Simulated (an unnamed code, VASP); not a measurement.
# Pt3PbC in two plane-wave programs, part 3 of 3

Aim: how closely do two programs agree when they are given the same cell, functional and k mesh? The cell is taken from a series of runs on this material, whose earlier steps may have relaxed, scaled, displaced or heated it; both programs get it as it stands.

VASP 6.6.1 and the unnamed code.

So far: Set-up; VASP: zone-centre phonons, PBEsol.

### Step 3. The unnamed code: zone-centre phonons, PBEsol

Level of this step: the unnamed code beside VASP: Kohn-Sham DFT, plane waves, PBEsol (unnamed code).

The unnamed code runs on its PAW soft_1 files.

The same cell, functional, mesh and smearing now go to the unnamed code, which takes its cutoff from its data sets.

The input, input.yaml:

```yaml
crystal:
  lattice:
    - [4.2811329647, 0.0, 0.0]
    - [0.0, 4.2811329647, 0.0]
    - [0.0, 0.0, 4.2811329647]
  atoms:
    - { symbol: Pt, position: [0.0, 0.5, 0.5] }
    - { symbol: Pt, position: [0.5, 0.5, 0.0] }
    - { symbol: Pt, position: [0.5, 0.0, 0.5] }
    - { symbol: Pb, position: [0.0, 0.0, 0.0] }
    - { symbol: C, position: [0.5, 0.5, 0.5] }
kpoints:
  mp_grid: { grid: [8, 8, 8] }
hamiltonian:
  xc: pbesol
  pseudopotentials: { kind: paw, paw: { folder: soft_1 }, xc_functional: pbe }
scf:
  occupations: { method: methfessel_paxton, width: 0.2 }
output:
  eigenvalues: true
phonons:
  method: dfpt
```

Launch:

```bash
$ dft run input.yaml --threads 4 --pin off --max-ram 10240MiB --backend cpu --events-out ev --progress --plain --runs-dir out
```

Numbers of over 12 decimals in the logs are rounded to 6 here.

Output:

```text
zone centre: on kpoints.mp_grid the ground state, and the responses unless they are solved on pairs of k-points, stand on 125 of the mesh's 512 k-points, reduced under 8 symmetry operations, with k and −k counted as one. Each operation leaves every solved displacement unchanged or reverses it
Engine: dft, aarch64-unknown-linux-gnu
Pseudopotentials: kind: paw
Pseudopotential: Pt, paw, valence charge 18, recommended cutoff 420 eV (normal), soft_1/Pt.paw
Pseudopotential: Pb, paw, valence charge 14, recommended cutoff 420 eV (normal), soft_1/Pb.paw
Pseudopotential: C, paw, valence charge 4, recommended cutoff 420 eV (normal), soft_1/C.paw
Functional definition: PBEsol
  exchange = pbesol_x
  correlation = pbesol_c
Crystal: 5 atoms, lattice volume = 78.465 Å³
Basis set: ecut = 420 eV, 1551 PW (Γ), exchange–correlation on 60×60×60 points (8 copies of the dense FFT grid, shifted against one another)
Bands: 44, of which v1, the nominal top of the filled ones, is band 36 counted from 1 (35 counted from 0)
Symmetry: 48 space group operations
k-points: 125 of 512 (irreducible under 8 space group operations)
Non-local potential: Pt, projectors of the file, l = 0: 3, l = 1: 2, l = 2: 2, l = 3: 1
Non-local potential: Pb, projectors of the file, l = 0: 2, l = 1: 2, l = 2: 2, l = 3: 1
Non-local potential: C, projectors of the file, l = 0: 2, l = 1: 2, l = 2: 1
PAW form: soft (Blöchl's): semilocal exchange-correlation on the pseudo side does not see the compensation charge
PAW frozen core: Pt, regenerated for the run's functional, and the local potential with it (the file was generated under x = pbe(κ = 0.804, μ = 0.219515), c = pbe(β = 0.066725))
PAW frozen core: Pb, regenerated for the run's functional, and the local potential with it (the file was generated under x = pbe(κ = 0.804, μ = 0.219515), c = pbe(β = 0.066725))
PAW frozen core: C, regenerated for the run's functional, and the local potential with it (the file was generated under x = pbe(κ = 0.804, μ = 0.219515), c = pbe(β = 0.066725))
PAW one-centre angular grid: Pt, 590 points (default); XC on 64 Gauss nodes
PAW one-centre angular grid: Pb, 590 points (default); XC on 64 Gauss nodes
PAW one-centre angular grid: C, 110 points (default); XC on 64 Gauss nodes
Initial density: superposition of atomic densities (chi_scale 0.1, normalization cell, long waves kept (reshape's long-wave potential 0.00 eV rms))
Initial wavefunctions: pseudopotential atomic-orbital guess
Functional: x = pbesol(κ = 0.804, μ = 0.123457), c = pbesol(β = 0.046)
SCF iter   1: F=—  HF=-49159.534519 eV  |F-HF|=—  |Δ(HF+E_count)|=         —  Δρ=8.06e-2  dr2=5.84e0  ethr=3.10e-3  ⟨swp⟩=6.4  Hψ=19986  notcnv=0
preconditioner: auto → Kerker (q_TF=auto, 2.689 Å⁻¹)  [metal: Δε(μ)=0.031 eV  Ē_g=10.981 eV  σ=0.200 eV  W_gap=0.13  n_scr=26 (ndim 8)  ℏωp=29.0 eV  f_vac=0.000  D(μ)=5.72/eV (n_scr^D=80)]
SCF iter   2: F=—  HF=-49158.456181 eV  |F-HF|=—  |Δ(HF+E_count)|=    1.08e0  S|Δr|=    0.00e0  Δρ=4.10e-2  dr2=1.59e0  ethr=3.10e-3  ⟨swp⟩=2.8  Hψ=9256  notcnv=0  defer=265
SCF iter   3: F=—  HF=-49158.077070 eV  |F-HF|=—  |Δ(HF+E_count)|=   3.79e-1  S|Δr|=    0.00e0  Δρ=5.50e-3  dr2=2.34e-2  ethr=2.21e-3  ⟨swp⟩=2.0  Hψ=8179  notcnv=0  defer=265
SCF iter   4: F=—  HF=-49158.073132 eV  |F-HF|=—  |Δ(HF+E_count)|=   3.94e-3  S|Δr|=    0.00e0  Δρ=9.24e-4  dr2=1.03e-3  ethr=3.25e-5  ⟨swp⟩=1.0  Hψ=6518  notcnv=0  defer=265
SCF iter   5: F=—  HF=-49158.072898 eV  |F-HF|=—  |Δ(HF+E_count)|=   2.34e-4  S|Δr|=    0.00e0  Δρ=2.54e-4  dr2=9.58e-5  ethr=1.42e-6  ⟨swp⟩=2.1  Hψ=7630  notcnv=0  defer=265
SCF iter   6: F=—  HF=-49158.072870 eV  |F-HF|=—  |Δ(HF+E_count)|=   2.79e-5  S|Δr|=    0.00e0  Δρ=6.87e-5  dr2=5.34e-6  ethr=1.33e-7  ⟨swp⟩=2.1  Hψ=7264  notcnv=0  defer=265
SCF iter   7: F=—  HF=-49158.072872 eV  |F-HF|=—  |Δ(HF+E_count)|=   1.56e-6  S|Δr|=    0.00e0  Δρ=1.66e-5  dr2=3.11e-7  ethr=7.41e-9  ⟨swp⟩=2.1  Hψ=7750  notcnv=0  defer=265
SCF iter   8: F=—  HF=-49158.072872 eV  |F-HF|=—  |Δ(HF+E_count)|=   8.20e-8  S|Δr|=    0.00e0  Δρ=3.51e-6  dr2=6.23e-9  ethr=4.32e-10  ⟨swp⟩=2.0  Hψ=8223  notcnv=0  defer=265
SCF iter   9: F=—  HF=-49158.072872 eV  |F-HF|=—  |Δ(HF+E_count)|=  2.04e-10  S|Δr|=    0.00e0  Δρ=7.81e-7  dr2=3.50e-10  ethr=8.65e-12  ⟨swp⟩=2.0  Hψ=8193  notcnv=0  defer=265
SCF iter  10: F=-49158.072872 eV  HF=-49158.072872 eV  |F-HF|=0.00e0  |Δ(HF+E_count)|=    0.00e0  S|Δr|=    0.00e0  Δρ=1.07e-7  dr2=6.25e-12  ethr=1.00e-12  ⟨swp⟩=11.2  Hψ=31193  notcnv=0
SCF 1 converged in 10 iterations: F = -49158.072872 eV  dr2 = 6.25e-12
  greatest PAW one-centre occupation: 1.000 electrons in one spin orbital (limit 2), on the Pt atom at site 2 (counted from 0), in its partial waves of l = 0
DFPT response loops at Γ: preconditioner auto → Kerker (q_TF=auto, 2.689 Å⁻¹) (partly filled bands, converged f_vac=0.000); β = 1.00, the filter's whole step (`scf.mixing.beta` (0.50) is not read by the response loops under this deck's `scf.mixing.preconditioner`; to damp them name `kerker` or `kerker_dos`, under which they read `scf.mixing.beta`, and type it under 1.00, their step now; both keys bind the ground state too); Broyden in place of MSR1
SCF converged after 10 iterations
Stability not checked: this state was not tested for a lower state beside it, because cold or Methfessel-Paxton smearing, or corrected tetrahedra, fill the levels in a way that the test cannot read (fill_not_monotonic; see scf.lower_state_search)
Free energy (F): -49158.072872 eV
Harris-Foulkes:  -49158.072872 eV  (|F-HF|=0.00e0)
Internal energy: -49158.071456 eV  (E = F + TS)
E sigma→0 (E₀):  -49158.072518 eV
Entropy (-TS):   -0.001415 eV (-0.283 meV/atom)
Fermi energy:    18.472221 eV
Step filling:    the computed levels leave a gap of 0.0408 eV = 0.2 smearing widths at the electron count; against every level under it full and every level over it empty, smearing changes F+E_penalty+E_count by +1.013 meV and its σ→0 estimate by +1.367 meV
--- Per-component energies (eV) ---
  E_band       = -521.006850
  E_kinetic    = 2174.149848
  E_local      = -6018.687769  (includes V_loc(G=0)·N_el)
  E_nonlocal   = 954.770167
  E_hartree    = 2308.400302
  E_xc         = -944.163489
  E_vxc        = -1008.869572  (∫ρ·V_xc dr)
  E_paw        = -38377.413415  (= ΣΔE_a)
  E_vpaw       = -1239.173340  (= ΣTr[D̂ρ^β])
  E_aug_tail   = 0.003282  (compensation charges beyond the density's cutoff)
  E_ewald      = -9256.074747
  E_core_change = 0.944364  (= ΣΔE_core)
  E_smearing   = -0.001415  (= −TS)
  E_closure    = -0.000000  (closes the sum)
  Σ components = -49158.072872   (vs F -49158.072872, Δ=0.00e0)
--- Band table (eV; the first three rows and the last of 125) ---
  k-point 0: bands = [... 32 lower, 17.9249, 17.9249, 17.9249, 17.9369, 18.8545, 19.7208, 19.7208, 19.7208, ... 4 higher]
  k-point 1: bands = [... 32 lower, 17.8185, 17.9252, 18.0139, 18.0139, 18.3375, 20.0178, 20.0178, 20.5436, ... 4 higher]
  k-point 2: bands = [... 32 lower, 17.4769, 17.9259, 18.2393, 18.2393, 18.3465, 20.7651, 20.7651, 21.1015, ... 4 higher]
  k-point 124: bands = [... 32 lower, 16.7808, 17.7595, 17.7595, 17.7595, 17.9209, 19.7407, 19.7407, 19.7407, ... 4 higher]
--- Phonons (Γ-DFPT): 4 representative perturbations + reference, on 125 of 512 k-points (Σ response iterations 14) ---
  k mesh reduced under 8 symmetry operations, with k and −k counted as one. Each operation leaves every solved displacement unchanged or reverses it
  ASR residual: 9.701e-5 → 0.000e0 eV/Å²; symmetrization residual: 3.588e-6 eV/Å²
  ASR residual per site (eV/Å²): 9.70e-5 9.70e-5 9.70e-5 3.00e-5 1.15e-5
  Γ frequencies (cm⁻¹): -122.01 -122.01 -122.01 0.00 0.00 0.00 44.28 44.28 44.28 87.16 87.16 87.16 225.05 225.05 225.05
  non-analytic LO–TO correction: not included (Born effective charges unavailable; polar crystals: no LO–TO splitting at Γ)
```

Elapsed: 49 s, on 4 threads of Arm Neoverse V2, shared host; peak memory 1.4 GiB.

### Step 4. Side by side

Known differences besides the potentials themselves: the data sets hold 72 valence electrons in the unnamed code (on its PAW soft_1 files) and 48 in VASP; the cutoff is 420 eV in the unnamed code and 600 eV in VASP; the unnamed code makes its cores anew for this functional, VASP keeps those of its PBE data sets. Total energies have different zeros and are not compared.

Compared:

```csv
quantity,unnamed code,VASP,difference
"optical mode 1 to 3 (imaginary, printed as negative) (cm⁻¹)",-122.0,-115.2,-6.8
optical mode 4 to 6 (cm⁻¹),44.3,44.0,+0.3
optical mode 7 to 9 (cm⁻¹),87.2,88.3,-1.33 %
optical mode 10 to 12 (cm⁻¹),225.1,241.9,-6.97 %
```

Modes are paired by rising frequency, not by their patterns, so a pair may set unlike modes beside each other; they are those without the splitting of longitudinal modes.

### Step 5. Other set-ups

Further runs change the set-up of one program: the unnamed code's method, potentials or start, or VASP's data sets, cutoff or form of LDA. The table gives the unnamed code less VASP for each quantity, since a change that brings one quantity closer may part another.

```csv
run,"optical mode 1 to 3 (imaginary, printed as negative) (cm⁻¹)",optical mode 4 to 6 (cm⁻¹),optical mode 7 to 9 (%),optical mode 10 to 12 (%)
as above,-6.8,0.30,-1.3,-7.0
"VASP with the data sets Pt_sv_GW, Pb_d and C",0.34,0.21,-0.41,-0.77
```

### Step 6. Results

```json
{
  "r.m.s. difference of the optical zone-centre modes, each program's sorted by frequency (zone-centre phonons, PBEsol)": "9.1 cm⁻¹",
  "difference in optical mode 10 to 12 (zone-centre phonons, PBEsol)": "-7.0 %"
}
```

**Reading.** The r.m.s. difference of the optical zone-centre modes, each program's sorted by frequency is 9.1 cm⁻¹ (zone-centre phonons, PBEsol). The data sets hold unlike numbers of valence electrons (72 in the unnamed code and 48 in VASP), so part of the differences may come from the potentials. Among the rows given in per cent, the largest difference of the zone-centre phonons, PBEsol pair is in optical mode 10 to 12, -7.0 %. Zone-centre phonons, PBEsol, VASP with the data sets Pt_sv_GW, Pb_d and C: the difference in optical mode 1 to 3 (imaginary, printed as negative) goes from -6.8 to 0.34 cm⁻¹; the difference in optical mode 4 to 6 goes from 0.30 to 0.21 cm⁻¹; the difference in optical mode 7 to 9 goes from -1.3 to -0.41 %; the difference in optical mode 10 to 12 goes from -7.0 to -0.77 %. How closely two codes agree says nothing of how well the functional describes the real material.

[Lines on the potential files, build, host, timing and source positions are cut from VASP's logs without a mark.]

[Logs are printed without paths, hosts, clocks, repeated set-up lines and the standing remarks that a program may print on its own settings, such as how far it seeks lower states.]

[Hosts, paths, dates, database ids (printed as entryN), source tags and the programs' standing remarks are cut or masked in the printed files.]

[VASP runs that did not converge can be left out without a line of their own.]
